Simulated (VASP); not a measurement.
# SmCu (Pm-3m) in VASP: notebook, part 16 of 19

VASP 6.6.1. The steps go on from the part before.

## (192) Equation of state, PBE, collinear spin, ferromagnetic start, 21.18 Å³/atom

File INCAR:

```
ADDGRID  = F            
ALGO     = Normal         # electronic algorithm
EDIFF    = 1E-6           # SCF threshold, eV
ENCUT    = 520            # plane-wave cutoff, eV
GGA      = PE             # functional
ISIF     = 2              # what is computed and relaxed
ISMEAR   = 1              # smearing method
ISPIN    = 2              # spin polarisation
LASPH    = T              # aspherical terms in the spheres
LCHARG   = F              # write CHGCAR
LMAXMIX  = 6              # l up to which the mixer works
LORBIT   = 11             # projections on sites
LREAL    = F              # projectors in reciprocal space
LWAVE    = F              # write WAVECAR
MAGMOM   = 5 0.6          # initial moments
NELM     = 100            # most SCF steps
PREC     = Accurate       # precision mode
SIGMA    = 0.1            # smearing width, eV
```

File KPOINTS:

```
k-points
0
Gamma
  14 14 14
```

File POSCAR:

```
SmCu
1.0
    3.4860015387      0.0000000000      0.0000000000
    0.0000000000      3.4860015387      0.0000000000
    0.0000000000      0.0000000000      3.4860015387
Sm Cu
1 1
Direct
    0.5000000000      0.5000000000      0.5000000000
    0.0000000000      0.0000000000      0.0000000000
```

Potentials or basis: VASP PAW PBE potentials, release 64 (Sm_3, Cu_pv), 4f in core.

On the command line:

```
$ cat potpaw_PBE.64/Sm_3/POTCAR potpaw_PBE.64/Cu_pv/POTCAR > POTCAR
$ mpirun -np 1 vasp_std > vasp.out
```

It took 100 s on 1 thread of Intel Xeon 6975P-C (Granite Rapids), shared host; peak memory 0.3 GiB.

These settings aren't checked as converged: the numbers below hold their error.

What came out:

- Free energy: -8.7398 eV
- Pressure: 3.4 GPa
- Band gap on the k mesh: none (metal or under the smearing width)
- Net moment: 0.00 μB per cell
- Valence electrons inside the program's atomic spheres: Sm 9.10; Cu 15.35

Caveat: the magnetic or orbital state may not be the lowest; spin-orbit coupling is left out, which moves the levels of the heavy elements; the 4f electrons are frozen in the core as for a trivalent ion, so they carry no moment and show no levels.

## (193) Equation of state, PBE, collinear spin, ferromagnetic start, 22.49 Å³/atom

INCAR is that of step 192.

KPOINTS is that of step 192.

File POSCAR:

```
SmCu
1.0
    3.5564447913      0.0000000000      0.0000000000
    0.0000000000      3.5564447913      0.0000000000
    0.0000000000      0.0000000000      3.5564447913
Sm Cu
1 1
Direct
    0.5000000000      0.5000000000      0.5000000000
    0.0000000000      0.0000000000      0.0000000000
```

On the command line:

```
$ cat potpaw_PBE.64/Sm_3/POTCAR potpaw_PBE.64/Cu_pv/POTCAR > POTCAR
$ mpirun -np 1 vasp_std > vasp.out
```

Wall time 1.8 min (1 thread of Intel Xeon 6975P-C (Granite Rapids), shared host); peak memory 0.31 GiB.

These settings aren't checked as converged: the numbers below hold their error.

Results:

* Free energy: -8.7668 eV
* Pressure: -0.9 GPa
* Band gap on the k mesh: none (metal or under the smearing width)
* Net moment: 0.00 μB per cell
* Valence electrons inside the program's atomic spheres: Sm 9.03; Cu 15.33

Caveat: the magnetic or orbital state may not be the lowest; spin-orbit coupling is left out, which moves the levels of the heavy elements; the 4f electrons are frozen in the core as for a trivalent ion, so they carry no moment and show no levels.

## (194) Equation of state, PBE, collinear spin, ferromagnetic start, 21.18 Å³/atom

Changes to INCAR since step 193:

```diff
@@ -3,3 +3,3 @@
 EDIFF    = 1E-6           # SCF threshold, eV
-ENCUT    = 520            # plane-wave cutoff, eV
+ENCUT    = 460            # plane-wave cutoff, eV
 GGA      = PE             # functional
@@ -17,2 +17,2 @@
 PREC     = Accurate       # precision mode
-SIGMA    = 0.1            # smearing width, eV
+SIGMA    = 0.15           # smearing width, eV
```

File KPOINTS:

```
k-points
0
Gamma
  16 16 16
```

File POSCAR:

```
SmCu
1.0
    3.4860015387      0.0000000000      0.0000000000
    0.0000000000      3.4860015387      0.0000000000
    0.0000000000      0.0000000000      3.4860015387
Sm Cu
1 1
Direct
    0.5000000000      0.5000000000      0.5000000000
    0.0000000000      0.0000000000      0.0000000000
```

On the command line:

```
$ cat potpaw_PBE.64/Sm_3/POTCAR potpaw_PBE.64/Cu_pv/POTCAR > POTCAR
$ mpirun -np 1 vasp_std > vasp.out
```

Wall time 64 s (1 thread of Intel Xeon 6975P-C (Granite Rapids), shared host); peak memory 0.3 GiB.

These settings aren't checked as converged: the numbers below hold their error.

What came out:

```yaml
Free_energy: -8.7459 eV
Pressure: 3.8 GPa
Band_gap_on_the_k_mesh: none (metal or under the smearing width)
Net_moment: 0.00 μB per cell
Valence_electrons_inside_the_program's_atomic_spheres: Sm 9.10; Cu 15.34
```

Caveat: the cutoff is under 1.25 times the usual one of these potentials, so pressure, stress and relaxed cells hold a basis-set (Pulay) error; the magnetic or orbital state may not be the lowest; spin-orbit coupling is left out, which moves the levels of the heavy elements; the 4f electrons are frozen in the core as for a trivalent ion, so they carry no moment and show no levels.

## (195) Equation of state, PBE, collinear spin, ferromagnetic start, 22.49 Å³/atom

INCAR is that of step 194.

KPOINTS is that of step 194.

File POSCAR:

```
SmCu
1.0
    3.5564447913      0.0000000000      0.0000000000
    0.0000000000      3.5564447913      0.0000000000
    0.0000000000      0.0000000000      3.5564447913
Sm Cu
1 1
Direct
    0.5000000000      0.5000000000      0.5000000000
    0.0000000000      0.0000000000      0.0000000000
```

Potentials or basis: VASP PAW PBE potentials, release 64 (Sm_3, Cu_pv), 4f in core.

On the command line:

```
$ cat potpaw_PBE.64/Sm_3/POTCAR potpaw_PBE.64/Cu_pv/POTCAR > POTCAR
$ mpirun -np 1 vasp_std > vasp.out
```

It took 2.1 min on 1 thread of Intel Xeon 6975P-C (Granite Rapids), shared host; peak memory 0.33 GiB.

These settings aren't checked as converged: the numbers below hold their error.

Results:

* Free energy: -8.7725 eV
* Pressure: -0.5 GPa
* Band gap on the k mesh: none (metal or under the smearing width)
* Net moment: 0.00 μB per cell
* Valence electrons inside the program's atomic spheres: Sm 9.02; Cu 15.32

Caveat: the cutoff is under 1.25 times the usual one of these potentials, so pressure, stress and relaxed cells hold a basis-set (Pulay) error; the magnetic or orbital state may not be the lowest; spin-orbit coupling is left out, which moves the levels of the heavy elements; the 4f electrons are frozen in the core as for a trivalent ion, so they carry no moment and show no levels.

## (196) Equation of state, PBE, collinear spin, ferromagnetic start, 21.18 Å³/atom

Changes to INCAR since step 195:

```diff
@@ -17,2 +17,2 @@
 PREC     = Accurate       # precision mode
-SIGMA    = 0.15           # smearing width, eV
+SIGMA    = 0.4            # smearing width, eV
```

KPOINTS is that of step 195.

File POSCAR:

```
SmCu
1.0
    3.4860015387      0.0000000000      0.0000000000
    0.0000000000      3.4860015387      0.0000000000
    0.0000000000      0.0000000000      3.4860015387
Sm Cu
1 1
Direct
    0.5000000000      0.5000000000      0.5000000000
    0.0000000000      0.0000000000      0.0000000000
```

On the command line:

```
$ cat potpaw_PBE.64/Sm_3/POTCAR potpaw_PBE.64/Cu_pv/POTCAR > POTCAR
$ mpirun -np 1 vasp_std > vasp.out
```

Wall time 60 s (1 thread of Intel Xeon 6975P-C (Granite Rapids), shared host); peak memory 0.3 GiB.

The run converged, but some of its settings lie outside the range that counts as converged, so its numbers aren't taken as properties of the crystal.

Results:

```
Free energy                                           : -8.7401 eV
Pressure                                              : 3.6 GPa
Band gap on the k mesh                                : none (metal or under the smearing width)
Net moment                                            : 0.00 μB per cell
Valence electrons inside the program's atomic spheres : Sm 9.10; Cu 15.34
```

Caveat: the cutoff is under 1.25 times the usual one of these potentials, so pressure, stress and relaxed cells hold a basis-set (Pulay) error; the magnetic or orbital state may not be the lowest; spin-orbit coupling is left out, which moves the levels of the heavy elements; the 4f electrons are frozen in the core as for a trivalent ion, so they carry no moment and show no levels.

## (197) Equation of state, PBE, collinear spin, ferromagnetic start, 22.49 Å³/atom

INCAR is that of step 196.

KPOINTS is that of step 196.

File POSCAR:

```
SmCu
1.0
    3.5564447913      0.0000000000      0.0000000000
    0.0000000000      3.5564447913      0.0000000000
    0.0000000000      0.0000000000      3.5564447913
Sm Cu
1 1
Direct
    0.5000000000      0.5000000000      0.5000000000
    0.0000000000      0.0000000000      0.0000000000
```

On the command line:

```
$ cat potpaw_PBE.64/Sm_3/POTCAR potpaw_PBE.64/Cu_pv/POTCAR > POTCAR
$ mpirun -np 1 vasp_std > vasp.out
```

Run time: 2.1 min. Hardware: 1 thread of Intel Xeon 6975P-C (Granite Rapids), shared host; peak memory 0.32 GiB.

The run converged, but some of its settings lie outside the range that counts as converged, so its numbers aren't taken as properties of the crystal.

What came out:

* Free energy: -8.7654 eV
* Pressure: -0.6 GPa
* Band gap on the k mesh: none (metal or under the smearing width)
* Net moment: 0.00 μB per cell
* Valence electrons inside the program's atomic spheres: Sm 9.03; Cu 15.32

Caveat: the cutoff is under 1.25 times the usual one of these potentials, so pressure, stress and relaxed cells hold a basis-set (Pulay) error; the magnetic or orbital state may not be the lowest; spin-orbit coupling is left out, which moves the levels of the heavy elements; the 4f electrons are frozen in the core as for a trivalent ion, so they carry no moment and show no levels.

## (198) Equation of state, PBE, collinear spin, ferromagnetic start, 21.18 Å³/atom

Changes to INCAR since step 197:

```diff
@@ -17,2 +17,2 @@
 PREC     = Accurate       # precision mode
-SIGMA    = 0.4            # smearing width, eV
+SIGMA    = 0.2            # smearing width, eV
```

KPOINTS is that of step 197.

File POSCAR:

```
SmCu
1.0
    3.4860015387      0.0000000000      0.0000000000
    0.0000000000      3.4860015387      0.0000000000
    0.0000000000      0.0000000000      3.4860015387
Sm Cu
1 1
Direct
    0.5000000000      0.5000000000      0.5000000000
    0.0000000000      0.0000000000      0.0000000000
```

Potentials or basis: VASP PAW PBE potentials, release 64 (Sm_3, Cu_pv), 4f in core.

On the command line:

```
$ cat potpaw_PBE.64/Sm_3/POTCAR potpaw_PBE.64/Cu_pv/POTCAR > POTCAR
$ mpirun -np 1 vasp_std > vasp.out
```

Wall time 74 s (1 thread of Intel Xeon 6975P-C (Granite Rapids), shared host); peak memory 0.29 GiB.

These settings aren't checked as converged: the numbers below hold their error.

What came out:

```yaml
Free_energy: -8.7449 eV
Pressure: 3.8 GPa
Band_gap_on_the_k_mesh: none (metal or under the smearing width)
Net_moment: 0.00 μB per cell
Valence_electrons_inside_the_program's_atomic_spheres: Sm 9.10; Cu 15.34
```

Caveat: the cutoff is under 1.25 times the usual one of these potentials, so pressure, stress and relaxed cells hold a basis-set (Pulay) error; the magnetic or orbital state may not be the lowest; spin-orbit coupling is left out, which moves the levels of the heavy elements; the 4f electrons are frozen in the core as for a trivalent ion, so they carry no moment and show no levels.

## (199) Equation of state, PBE, collinear spin, ferromagnetic start, 22.49 Å³/atom

INCAR is that of step 198.

KPOINTS is that of step 198.

File POSCAR:

```
SmCu
1.0
    3.5564447913      0.0000000000      0.0000000000
    0.0000000000      3.5564447913      0.0000000000
    0.0000000000      0.0000000000      3.5564447913
Sm Cu
1 1
Direct
    0.5000000000      0.5000000000      0.5000000000
    0.0000000000      0.0000000000      0.0000000000
```

On the command line:

```
$ cat potpaw_PBE.64/Sm_3/POTCAR potpaw_PBE.64/Cu_pv/POTCAR > POTCAR
$ mpirun -np 1 vasp_std > vasp.out
```

It took 2.2 min on 1 thread of Intel Xeon 6975P-C (Granite Rapids), shared host; peak memory 0.32 GiB.

The run converged, but some of its settings lie outside the range that counts as converged, so its numbers aren't taken as properties of the crystal.

What came out:

```
Free energy                                           : -8.7715 eV
Pressure                                              : -0.5 GPa
Band gap on the k mesh                                : none (metal or under the smearing width)
Net moment                                            : 0.00 μB per cell
Valence electrons inside the program's atomic spheres : Sm 9.02; Cu 15.32
```

Caveat: the cutoff is under 1.25 times the usual one of these potentials, so pressure, stress and relaxed cells hold a basis-set (Pulay) error; the magnetic or orbital state may not be the lowest; spin-orbit coupling is left out, which moves the levels of the heavy elements; the 4f electrons are frozen in the core as for a trivalent ion, so they carry no moment and show no levels.

## (200) Equation of state, PBE, collinear spin, ferromagnetic start, 21.18 Å³/atom

Changes to INCAR since step 199:

```diff
@@ -17,2 +17,2 @@
 PREC     = Accurate       # precision mode
-SIGMA    = 0.2            # smearing width, eV
+SIGMA    = 0.1            # smearing width, eV
```

KPOINTS is that of step 199.

File POSCAR:

```
SmCu
1.0
    3.4860015387      0.0000000000      0.0000000000
    0.0000000000      3.4860015387      0.0000000000
    0.0000000000      0.0000000000      3.4860015387
Sm Cu
1 1
Direct
    0.5000000000      0.5000000000      0.5000000000
    0.0000000000      0.0000000000      0.0000000000
```

On the command line:

```
$ cat potpaw_PBE.64/Sm_3/POTCAR potpaw_PBE.64/Cu_pv/POTCAR > POTCAR
$ mpirun -np 1 vasp_std > vasp.out
```

It took 63 s on 1 thread of Intel Xeon 6975P-C (Granite Rapids), shared host; peak memory 0.3 GiB.

These settings aren't checked as converged: the numbers below hold their error.

What came out:

- Free energy: -8.7465 eV
- Pressure: 3.8 GPa
- Band gap on the k mesh: none (metal or under the smearing width)
- Net moment: 0.00 μB per cell
- Valence electrons inside the program's atomic spheres: Sm 9.10; Cu 15.34

Caveat: the cutoff is under 1.25 times the usual one of these potentials, so pressure, stress and relaxed cells hold a basis-set (Pulay) error; the magnetic or orbital state may not be the lowest; spin-orbit coupling is left out, which moves the levels of the heavy elements; the 4f electrons are frozen in the core as for a trivalent ion, so they carry no moment and show no levels.

## (201) Equation of state, PBE, collinear spin, ferromagnetic start, 22.49 Å³/atom

INCAR is that of step 200.

KPOINTS is that of step 200.

File POSCAR:

```
SmCu
1.0
    3.5564447913      0.0000000000      0.0000000000
    0.0000000000      3.5564447913      0.0000000000
    0.0000000000      0.0000000000      3.5564447913
Sm Cu
1 1
Direct
    0.5000000000      0.5000000000      0.5000000000
    0.0000000000      0.0000000000      0.0000000000
```

Potentials or basis: VASP PAW PBE potentials, release 64 (Sm_3, Cu_pv), 4f in core.

On the command line:

```
$ cat potpaw_PBE.64/Sm_3/POTCAR potpaw_PBE.64/Cu_pv/POTCAR > POTCAR
$ mpirun -np 1 vasp_std > vasp.out
```

It took 1.9 min on 1 thread of Intel Xeon 6975P-C (Granite Rapids), shared host; peak memory 0.33 GiB.

The run converged, but some of its settings lie outside the range that counts as converged, so its numbers aren't taken as properties of the crystal.

Results:

```
Free energy                                           : -8.7729 eV
Pressure                                              : -0.5 GPa
Band gap on the k mesh                                : none (metal or under the smearing width)
Net moment                                            : 0.00 μB per cell
Valence electrons inside the program's atomic spheres : Sm 9.02; Cu 15.32
```

Caveat: the cutoff is under 1.25 times the usual one of these potentials, so pressure, stress and relaxed cells hold a basis-set (Pulay) error; the magnetic or orbital state may not be the lowest; spin-orbit coupling is left out, which moves the levels of the heavy elements; the 4f electrons are frozen in the core as for a trivalent ion, so they carry no moment and show no levels.

## (202) Equation of state, PBE, collinear spin, ferromagnetic start, 21.18 Å³/atom

Changes to INCAR since step 201:

```diff
@@ -17,2 +17,2 @@
 PREC     = Accurate       # precision mode
-SIGMA    = 0.1            # smearing width, eV
+SIGMA    = 0.05           # smearing width, eV
```

KPOINTS is that of step 201.

File POSCAR:

```
SmCu
1.0
    3.4860015387      0.0000000000      0.0000000000
    0.0000000000      3.4860015387      0.0000000000
    0.0000000000      0.0000000000      3.4860015387
Sm Cu
1 1
Direct
    0.5000000000      0.5000000000      0.5000000000
    0.0000000000      0.0000000000      0.0000000000
```

On the command line:

```
$ cat potpaw_PBE.64/Sm_3/POTCAR potpaw_PBE.64/Cu_pv/POTCAR > POTCAR
$ mpirun -np 1 vasp_std > vasp.out
```

It took 57 s on 1 thread of Intel Xeon 6975P-C (Granite Rapids), shared host; peak memory 0.3 GiB.

These settings aren't checked as converged: the numbers below hold their error.

What came out:

* Free energy: -8.7466 eV
* Pressure: 3.8 GPa
* Band gap on the k mesh: none (metal or under the smearing width)
* Net moment: 0.00 μB per cell
* Valence electrons inside the program's atomic spheres: Sm 9.10; Cu 15.34

Caveat: the cutoff is under 1.25 times the usual one of these potentials, so pressure, stress and relaxed cells hold a basis-set (Pulay) error; the magnetic or orbital state may not be the lowest; spin-orbit coupling is left out, which moves the levels of the heavy elements; the 4f electrons are frozen in the core as for a trivalent ion, so they carry no moment and show no levels.

## (203) Equation of state, PBE, collinear spin, ferromagnetic start, 22.49 Å³/atom

INCAR is that of step 202.

KPOINTS is that of step 202.

File POSCAR:

```
SmCu
1.0
    3.5564447913      0.0000000000      0.0000000000
    0.0000000000      3.5564447913      0.0000000000
    0.0000000000      0.0000000000      3.5564447913
Sm Cu
1 1
Direct
    0.5000000000      0.5000000000      0.5000000000
    0.0000000000      0.0000000000      0.0000000000
```

On the command line:

```
$ cat potpaw_PBE.64/Sm_3/POTCAR potpaw_PBE.64/Cu_pv/POTCAR > POTCAR
$ mpirun -np 1 vasp_std > vasp.out
```

It took 2 min on 1 thread of Intel Xeon 6975P-C (Granite Rapids), shared host; peak memory 0.32 GiB.

The run converged, but some of its settings lie outside the range that counts as converged, so its numbers aren't taken as properties of the crystal.

Results:

- Free energy: -8.7729 eV
- Pressure: -0.5 GPa
- Band gap on the k mesh: none (metal or under the smearing width)
- Net moment: 0.00 μB per cell
- Valence electrons inside the program's atomic spheres: Sm 9.02; Cu 15.32

Caveat: the cutoff is under 1.25 times the usual one of these potentials, so pressure, stress and relaxed cells hold a basis-set (Pulay) error; the magnetic or orbital state may not be the lowest; spin-orbit coupling is left out, which moves the levels of the heavy elements; the 4f electrons are frozen in the core as for a trivalent ion, so they carry no moment and show no levels.

## (204) Equation of state, PBE, collinear spin, ferromagnetic start, 21.18 Å³/atom

Changes to INCAR since step 203:

```diff
@@ -17,2 +17,2 @@
 PREC     = Accurate       # precision mode
-SIGMA    = 0.05           # smearing width, eV
+SIGMA    = 0.02           # smearing width, eV
```

KPOINTS is that of step 203.

File POSCAR:

```
SmCu
1.0
    3.4860015387      0.0000000000      0.0000000000
    0.0000000000      3.4860015387      0.0000000000
    0.0000000000      0.0000000000      3.4860015387
Sm Cu
1 1
Direct
    0.5000000000      0.5000000000      0.5000000000
    0.0000000000      0.0000000000      0.0000000000
```

Potentials or basis: VASP PAW PBE potentials, release 64 (Sm_3, Cu_pv), 4f in core.

On the command line:

```
$ cat potpaw_PBE.64/Sm_3/POTCAR potpaw_PBE.64/Cu_pv/POTCAR > POTCAR
$ mpirun -np 1 vasp_std > vasp.out
```

Run time: 58 s. Hardware: 1 thread of Intel Xeon 6975P-C (Granite Rapids), shared host; peak memory 0.3 GiB.

These settings aren't checked as converged: the numbers below hold their error.

Results:

- Free energy: -8.7465 eV
- Pressure: 3.7 GPa
- Band gap on the k mesh: none (metal or under the smearing width)
- Net moment: 0.00 μB per cell
- Valence electrons inside the program's atomic spheres: Sm 9.10; Cu 15.34

Caveat: the cutoff is under 1.25 times the usual one of these potentials, so pressure, stress and relaxed cells hold a basis-set (Pulay) error; the magnetic or orbital state may not be the lowest; spin-orbit coupling is left out, which moves the levels of the heavy elements; the 4f electrons are frozen in the core as for a trivalent ion, so they carry no moment and show no levels.

(Continued in part 17 of 19.)
